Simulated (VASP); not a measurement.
Set up this calculation in VASP 6.6.1, as the native input.

```
Task                   : single point
Functional             : PBEsol
Potentials or basis    : VASP PAW PBE potentials, release 64 (Gd, Si)
Cutoff                 : 520 eV
k mesh                 : 8 × 8 × 7
Occupations            : fermi-dirac, width 0.1 eV
Spin                   : collinear spin, ferromagnetic start
Starting moments       : [7.0, 0.0, 0.0] μB
Dipole correction      : no
Further INCAR settings : ALGO = Normal; EDIFF = 1e-07; NBANDS = 24
```

The structure of GdSi2 lies in POSCAR:

```
GdSi2
1.0
    4.0044435613      0.0000000000      0.0000000000
   -2.0022217757      3.4679498536      0.0000000000
    0.0000000000      0.0000000000      4.0164692849
Gd Si
1 2
Direct
    0.0000000000      0.0000000000      0.0000000000
    0.6666666667      0.3333333333      0.5000000000
    0.3333333333      0.6666666667      0.5000000000
```

These files were run (other wordings do the same):

INCAR

```
SYSTEM = GdSi2
PREC     = Accurate       ! precision mode
ENCUT    = 520            ! plane-wave cutoff, eV
EDIFF    = 1E-7           ! SCF threshold, eV
ISMEAR   = -1             ! smearing method
SIGMA    = 0.1            ! smearing width, eV
LREAL    = .False.        ! projectors in reciprocal space
LASPH    = .True.         ! aspherical terms in the spheres
NELM     = 150            ! most SCF steps
ALGO     = Normal         ! electronic algorithm
ISIF     = 2              ! what is computed and relaxed
LWAVE    = .False.        ! write WAVECAR
LCHARG   = .True.         ! write CHGCAR
ISPIN    = 2              ! spin polarisation
MAGMOM   = 7 0 0          ! initial moments
LORBIT   = 11             ! projections on sites
LMAXMIX  = 6              ! l up to which the mixer works
GGA      = PS             ! functional
LELF     = .True.         ! ELF
LVHAR    = .True.       
NBANDS   = 24             ! bands
```

KPOINTS

```
Automatic mesh
0
Gamma
  8 8 7
  0 0 0
```

Potentials or basis: VASP PAW PBE potentials, release 64 (Gd, Si).

Run with:

```sh
$ cat potpaw_PBE.64/Gd/POTCAR potpaw_PBE.64/Si/POTCAR > POTCAR
$ mpirun -np 1 vasp_std > vasp.out
```

It gave:

```json
{"Pressure": "1.1 GPa", "Net moment": "6.69 μB per cell", "Site moments": "Gd +6.68; Si -0.04 μB", "Valence electrons inside the program's atomic spheres": "Gd 15.26; Si 1.69"}
```

Caveat: the PAW data sets were made with another functional, which shifts forces and pressure a little.

It took 2.2 min on 1 thread of Intel(R) Xeon(R) 6975P-C (Granite Rapids) (shared host), peak memory 0.25 GiB.
